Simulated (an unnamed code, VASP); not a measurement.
## YbP in two plane-wave programs

One calculation is typed for both programs; each brings its own data sets and cutoff. How far apart do they land?

Method: plane waves, with VASP 6.6.1 beside it; single point at PBE, DFT+U, in the unnamed code.

## 1. Starting point

The structure is cubic, space group Fm-3m (No. 225). The conventional cell has a = 5.551 Å, b = 5.551 Å, c = 5.551 Å, α = 90.00°, β = 90.00°, γ = 90.00°. Nearest to Yb lie 6 P at 2.78 Å. Nearest to P lie 6 Yb at 2.78 Å. Farther neighbours are not listed.

## 2. The unnamed code: single point, PBE, DFT+U

The unnamed code runs on its default PAW (the set named soft_2) files.

With cell and atoms fixed, the geometry can't cause a difference; cores, projectors, grids and the points listed under the comparison can.

Input file input.yaml:

```yaml
crystal:
  lattice:
    - [0.0, 2.77575, 2.77575]
    - [2.77575, 0.0, 2.77575]
    - [2.77575, 2.77575, 0.0]
  atoms:
    - { symbol: Yb, position: [0.5, 0.5, 0.5], spin: 1.0 }
    - { symbol: P, position: [0.0, 0.0, 0.0] }
hamiltonian:
  xc: pbe
  pseudopotentials: { kind: paw }
  hubbard: { sites: [{ species: Yb, l: f, u_eff: 6.0 }] }
magnetization:
  spin_polarized: true
kpoints:
  mp_grid: { grid: [14, 14, 14] }
scf:
  occupations: { method: fermi_dirac, width: 0.1 }
  n_extra_bands: 6
output:
  forces: true
  stress: true
  eigenvalues: true
```

The run is started by

```sh
$ dft run input.yaml --threads 2 --pin off --max-ram 4608MiB --backend cpu --events-out ev --progress --plain --runs-dir out
```

Numbers of over 12 decimals in the logs are rounded to 6 here.

Output:

```text
Yb: projections on atomic orbitals take those of the free atom [Kr 4d10] 4f14 5s2 5p6 5d0 6s2, of charge +0.00 (hamiltonian.pseudopotentials.projection_atoms); the dataset's partial waves leave at most 1.5e-4 of an orbital's norm unspanned inside its sphere
P: projections on atomic orbitals take those of the free atom [Ne] 3s2 3p3, of charge +0.00 (hamiltonian.pseudopotentials.projection_atoms); the dataset's partial waves leave at most 1.0e-7 of an orbital's norm unspanned inside its sphere
scf.n_extra_bands = 6 over 15 filled bands (N_el = 29.0): the run solves 21 bands
Engine: dft, aarch64-unknown-linux-gnu
Pseudopotentials: kind: paw
Pseudopotential: Yb, paw, valence charge 24, recommended cutoff 420 eV (normal), Yb.paw
Pseudopotential: P, paw, valence charge 5, recommended cutoff 420 eV (normal), P.paw
Functional definition: PBE
  parameter kappa = 0.804
  parameter beta = 0.066725
  exchange = pbe_x(kappa = kappa, mu = beta*pi^2/3)
  correlation = pbe_c(beta = beta)
Crystal: 2 atoms, lattice volume = 42.773 Å³
Basis set: ecut = 420 eV, 869 PW (Γ), exchange–correlation on 54×54×54 points (8 copies of the dense FFT grid, shifted against one another)
Bands: 21, of which v1, the nominal top of the filled ones, is band 15 counted from 1 (14 counted from 0)
Symmetry: 48 space group operations
Space group: Fm-3m (ITA 225), of the structure as read, at distance tolerance 3.5e-5 Å
Magnetic group: BNS 225.116 (UNI 1618), of the structure as read, at distance tolerance 3.5e-5 Å
k-points: 104 of 2744
Non-local potential: Yb, projectors of the file, l = 0: 3, l = 1: 2, l = 2: 2, l = 3: 3
Non-local potential: P, projectors of the file, l = 0: 2, l = 1: 2, l = 2: 2
PAW form: soft (Blöchl's): semilocal exchange-correlation on the pseudo side does not see the compensation charge
PAW one-centre angular grid: Yb, 590 points (default); XC on 64 Gauss nodes
PAW one-centre angular grid: P, 110 points (default); XC on 64 Gauss nodes
Initial density: superposition of atomic densities (chi_scale 0.1, normalization cell)
Initial wavefunctions: pseudopotential atomic-orbital guess
Functional: x = pbe(κ = 0.804, μ = 0.219515), c = pbe(β = 0.066725)
iter 1 solved again at ethr=2.76e-3 eV; its pass at ethr=3.10e-3 eV (dr2=8.01e-1 eV) is discarded
SCF iter   1: F=—  HF=-14552.107194 eV  |F-HF|=—  |Δ(HF+E_count)|=         —  Δρ=5.33e-2 (↑5.33e-2 ↓4.72e-2)  dr2=5.08e0  dr2_m=4.42e-3  M=0.946 μB ∫|m|=0.946 μB  β_m=0.30  ethr=2.76e-3  ⟨swp⟩=1.1  Hψ=27916  notcnv=0
preconditioner: auto → Kerker (q_TF=auto, 2.557 Å⁻¹)  [metal: Δε(μ)=0.019 eV  Ē_g=12.707 eV  σ=0.100 eV  W_gap=0.05  n_scr=14 (ndim 8)  ℏωp=29.5 eV  f_vac=0.000  D(μ)=0.85/eV (n_scr^D=0)]
spin=Collinear: Kerker preconditioning applied to the charge; magnetization (m = ρ↑ − ρ↓) channel mixes plain (no charge-response kernel on spin).
SCF iter   2: F=—  HF=-14551.998015 eV  |F-HF|=—  |Δ(HF+E_count)|=   1.09e-1  Δρ=2.92e-2 (↑2.92e-2 ↓2.28e-2)  dr2=1.77e0  dr2_m=6.55e-3  M=0.915 μB ∫|m|=0.915 μB  β_m=0.37  ethr=2.76e-3  ⟨swp⟩=2.8  Hψ=9056  notcnv=0
SCF iter   3: F=—  HF=-14551.972563 eV  |F-HF|=—  |Δ(HF+E_count)|=   2.55e-2  Δρ=2.59e-2 (↑1.94e-2 ↓2.59e-2)  dr2=1.21e0  dr2_m=5.67e-3  M=0.989 μB ∫|m|=0.995 μB  β_m=0.32  ethr=2.76e-3  ⟨swp⟩=1.5  Hψ=6241  notcnv=0
SCF iter   4: F=—  HF=-14551.967269 eV  |F-HF|=—  |Δ(HF+E_count)|=   5.29e-3  Δρ=8.71e-3 (↑5.32e-3 ↓8.71e-3)  dr2=1.12e-1  dr2_m=3.25e-3  M=1.001 μB ∫|m|=1.016 μB  β_m=0.52  ethr=2.76e-3  ⟨swp⟩=2.8  Hψ=9390  notcnv=0
SCF iter   5: F=—  HF=-14551.951721 eV  |F-HF|=—  |Δ(HF+E_count)|=   1.55e-2  Δρ=2.66e-3 (↑2.63e-3 ↓2.66e-3)  dr2=1.30e-2  dr2_m=6.52e-5  M=0.992 μB ∫|m|=1.005 μB  β_m=0.76  ethr=3.86e-4  ⟨swp⟩=2.6  Hψ=10642  notcnv=0
SCF iter   6: F=—  HF=-14551.986459 eV  |F-HF|=—  |Δ(HF+E_count)|=   3.47e-2  Δρ=5.10e-3 (↑1.02e-3 ↓5.10e-3)  dr2=9.08e-3  dr2_m=2.76e-3  M=0.958 μB ∫|m|=0.967 μB  β_m=0.88  ethr=4.49e-5  ⟨swp⟩=2.0  Hψ=7544  notcnv=0
SCF iter   7: F=—  HF=-14552.003235 eV  |F-HF|=—  |Δ(HF+E_count)|=   1.68e-2  Δρ=2.84e-3 (↑5.81e-4 ↓2.84e-3)  dr2=3.45e-3  dr2_m=9.74e-4  M=0.943 μB ∫|m|=0.950 μB  β_m=0.94  ethr=3.13e-5  ⟨swp⟩=2.6  Hψ=8916  notcnv=0
SCF iter   8: F=—  HF=-14552.013862 eV  |F-HF|=—  |Δ(HF+E_count)|=   1.06e-2  Δρ=2.96e-3 (↑4.02e-4 ↓2.96e-3)  dr2=3.79e-3  dr2_m=9.33e-4  M=0.928 μB ∫|m|=0.933 μB  β_m=0.59  ethr=1.19e-5  ⟨swp⟩=2.4  Hψ=7722  notcnv=0
SCF iter   9: F=—  HF=-14552.021519 eV  |F-HF|=—  |Δ(HF+E_count)|=   7.66e-3  Δρ=4.44e-4 (↑1.45e-4 ↓4.44e-4)  dr2=7.18e-5  dr2_m=1.74e-5  M=0.919 μB ∫|m|=0.922 μB  β_m=0.80  ethr=1.19e-5  ⟨swp⟩=2.6  Hψ=8234  notcnv=0
[...]
the search's bands could not separate two orbital orders of the open f shells, so an SCF was run in each to a loose threshold (23 iterations in all; the second only if the first converged). The order that converged lower by more than 1 meV is used, otherwise the one that the bands rank lower
Symmetry: 12 space group operations
k-points: 288 of 2744
Initial density: handed on by an earlier stage of this run
[...]
preconditioner: auto → Kerker (q_TF=auto, 2.557 Å⁻¹)  [metal: Δε(μ)=0.021 eV  Ē_g=14.912 eV  σ=0.100 eV  W_gap=0.05  n_scr=14 (ndim 8)  ℏωp=29.5 eV  f_vac=0.000  D(μ)=0.38/eV (n_scr^D=0)]
spin=Collinear: Kerker preconditioning applied to the charge; magnetization (m = ρ↑ − ρ↓) channel mixes plain (no charge-response kernel on spin).
[...]
SCF iter  14: F=—  HF=-14552.100024 eV  |F-HF|=—  |Δ(HF+E_count)|=   8.98e-5  Δρ=5.80e-4 (↑7.08e-5 ↓5.80e-4)  dr2=1.54e-4  dr2_m=3.14e-5  M=0.727 μB ∫|m|=0.738 μB  β_m=0.71  ethr=7.76e-7  ⟨swp⟩=2.1  Hψ=20003  notcnv=0  defer=323
SCF iter  15: F=—  HF=-14552.100019 eV  |F-HF|=—  |Δ(HF+E_count)|=   5.25e-6  Δρ=4.71e-5 (↑2.71e-5 ↓4.71e-5)  dr2=2.11e-6  dr2_m=1.05e-7  M=0.728 μB ∫|m|=0.739 μB  β_m=0.85  ethr=5.31e-7  ⟨swp⟩=2.3  Hψ=19414  notcnv=0  defer=323
SCF iter  16: F=—  HF=-14552.100021 eV  |F-HF|=—  |Δ(HF+E_count)|=   1.89e-6  Δρ=6.24e-5 (↑8.19e-6 ↓6.24e-5)  dr2=1.47e-6  dr2_m=3.76e-7  M=0.728 μB ∫|m|=0.738 μB  β_m=0.93  ethr=7.27e-9  ⟨swp⟩=3.4  Hψ=26822  notcnv=0  defer=323
SCF iter  17: F=—  HF=-14552.100021 eV  |F-HF|=—  |Δ(HF+E_count)|=   4.02e-7  Δρ=1.61e-5 (↑2.50e-6 ↓1.61e-5)  dr2=8.32e-8  dr2_m=2.56e-8  M=0.728 μB ∫|m|=0.738 μB  β_m=0.96  ethr=3.45e-10  ⟨swp⟩=10.3  Hψ=76162  notcnv=0
SCF iter  18: F=-14552.100022 eV  HF=-14552.100022 eV  |F-HF|=2.47e-8  |Δ(HF+E_count)|=   2.12e-7  Δρ=3.83e-6 (↑1.26e-6 ↓3.83e-6)  dr2=4.18e-9  dr2_m=1.81e-9  M=0.728 μB ∫|m|=0.739 μB  ethr=2.87e-10  ⟨swp⟩=7.2  Hψ=63843  notcnv=0
SCF 1 converged in 18 iterations: F = -14552.100022 eV  dr2 = 4.18e-9
  greatest PAW one-centre occupation: 0.997 electrons in one spin orbital (limit 2), on the Yb atom at site 0 (counted from 0), in its partial waves of l = 0
Initial density: read from a saved state, or passed on in memory by an earlier SCF of this step, an earlier step, the calling program or the single point that the run made first
Starting moments: Σ|m| = 1 μB on 1 of 2 sites; this step starts from the density that it was given
Initial wavefunctions: those read from a saved state, or passed on in memory by an earlier step or the calling program
iter 1 solved again at ethr=1.44e-11 eV; its pass at ethr=3.45e-6 eV (dr2=4.18e-9 eV) is discarded
SCF iter   1: F=—  HF=-14552.100022 eV  |F-HF|=—  |Δ(HF+E_count)|=         —  Δρ=3.83e-6 (↑1.26e-6 ↓3.83e-6)  dr2=4.18e-9  dr2_m=1.81e-9  M=0.728 μB ∫|m|=0.739 μB  ethr=1.44e-11  ⟨swp⟩=1.0  Hψ=72008  notcnv=0
preconditioner: auto → Kerker (q_TF=auto, 2.557 Å⁻¹)  [metal: Δε(μ)=0.006 eV  Ē_g=13.935 eV  σ=0.100 eV  W_gap=0.02  n_scr=14 (ndim 8)  ℏωp=29.5 eV  f_vac=0.000  D(μ)=2.24/eV (n_scr^D=14)]
spin=Collinear: Kerker preconditioning applied to the charge; magnetization (m = ρ↑ − ρ↓) channel mixes plain (no charge-response kernel on spin).
SCF iter   2: F=—  HF=-14552.100027 eV  |F-HF|=—  |Δ(HF+E_count)|=   5.86e-6  Δρ=4.08e-4 (↑1.00e-4 ↓4.08e-4)  dr2=1.13e-4  dr2_m=1.03e-5  M=0.732 μB ∫|m|=0.743 μB  ethr=3.45e-6  ⟨swp⟩=2.0  Hψ=56964  notcnv=0
SCF iter   3: F=—  HF=-14552.100022 eV  |F-HF|=—  |Δ(HF+E_count)|=   5.86e-6  Δρ=1.68e-5 (↑4.97e-6 ↓1.68e-5)  dr2=1.05e-7  dr2_m=4.04e-8  M=0.728 μB ∫|m|=0.739 μB  ethr=6.85e-7  ⟨swp⟩=1.2  Hψ=26624  notcnv=0
SCF iter   4: F=-14552.100022 eV  HF=-14552.100022 eV  |F-HF|=2.89e-10  |Δ(HF+E_count)|=   4.77e-8  Δρ=6.85e-7 (↑2.75e-7 ↓6.85e-7)  dr2=3.42e-10  dr2_m=2.48e-11  M=0.728 μB ∫|m|=0.739 μB  ethr=3.45e-10  ⟨swp⟩=1.1  Hψ=26616  notcnv=0
an SCF along what the orbitals of the run's state read of its open shells (or to have them read: on a GPU, or by another smearing), with 36 of the crystal's symmetry operations given up (288 k-points in place of 104), reached no lower state that the run goes on to. This is no proof of a minimum
SCF converged after 62 iterations (44 of them in the search for the orbital order of the open f shells)
Magnetization: 0.7281 μB (14.8640 up, 14.1360 down)
Absolute magnetization: 0.7366 μB (∫|ρ↑−ρ↓|, with the PAW one-centre terms)
Spin contamination: 0.0365 ħ² per cell (⟨S²⟩ above its minimum at these occupations)
Per-site moments (μB) at R_I (Å): [(0.701163, 1.144997), (0.00906919, 1.144997)]
Free energy (F): -14552.100022 eV
Harris-Foulkes:  -14552.100022 eV  (|F-HF|=2.47e-8)
Internal energy: -14552.030459 eV  (E = F + TS)
E sigma→0 (E₀):  -14552.065240 eV
Entropy (-TS):   -0.069562 eV (-34.781 meV/atom)
Fermi energy:    11.492707 eV
--- Per-component energies (eV) ---
  E_band       = 0.166190
  E_kinetic    = 439.118346
  E_local      = -6167.895520  (includes V_loc(G=0)·N_el)
  E_nonlocal   = 548.975699
  E_hartree    = 2675.695029
  E_xc         = -232.403575
  E_vxc        = -274.077649  (∫ρ·V_xc dr)
  E_hubbard    = 0.717340  (on-site DFT+U / exact-exchange correction)
  E_vhub       = -38.443953  (the Hubbard potential's part of the band-sum identity)
  E_paw        = -7903.396427  (= ΣΔE_a)
  E_vpaw       = 141.094435  (= ΣTr[D̂ρ^β])
  E_aug_tail   = 0.000006  (compensation charges beyond the density's cutoff)
  E_ewald      = -3912.841356
  E_smearing   = -0.069562  (= −TS)
  E_closure    = -0.000000  (closes the sum)
  Σ components = -14552.100022   (vs F -14552.100022, Δ=0.00e0)
--- Forces (eV/Å), atoms counted from 1 ---
  atom   1  Yb     0.00000000     0.00000000     0.00000000
  atom   2  P      0.00000000    -0.00000000    -0.00000000
  max |Σ_I F_I| component: 1.35e-28 eV/Å
--- Stress (GPa, compression-positive) ---
        3.329728      -0.240415      -0.240415
       -0.240415       3.329728      -0.240415
       -0.240415      -0.240415       3.329728
  P = ⅓ Tr σ = 3.3297 GPa (33.297 kbar)
--- Band table (eV; the first three rows and the last of 576) ---
  k-point 0 ↑: bands = [... 11 lower, 6.8434, 12.6780, 12.7228, 12.7228, 14.0765, 14.1261, 14.1261, 14.9707, ... 2 higher]
  k-point 1 ↑: bands = [... 11 lower, 6.8436, 12.1816, 12.3746, 12.4133, 14.2245, 14.2605, 14.3306, 15.3301, ... 2 higher]
  k-point 2 ↑: bands = [... 11 lower, 6.8445, 11.1847, 11.7962, 11.8336, 14.5240, 14.5626, 14.5638, 16.1753, ... 2 higher]
  k-point 287 ↓: bands = [... 11 lower, 7.3706, 10.1543, 10.1543, 11.5556, 16.4006, 17.4710, 17.4710, 17.4939, ... 2 higher]
Occupation matrices written to <dir>
```

Run time: 6.3 min. Hardware: 2 threads of Arm Neoverse N1, shared host; peak memory 1.5 GiB; 12 min of CPU time.

The run ends at a pressure of 3.33 GPa.

[end of part 1 of 2]

[Lines on the potential files, build, host, timing and source positions are cut from VASP's logs without a mark.]

[Logs are printed without paths, hosts, clocks, repeated set-up lines and the standing remarks that a program may print on its own settings, such as how far it seeks lower states.]

[Hosts, paths, dates, database ids (printed as entryN), source tags and the programs' standing remarks are cut or masked in the printed files.]
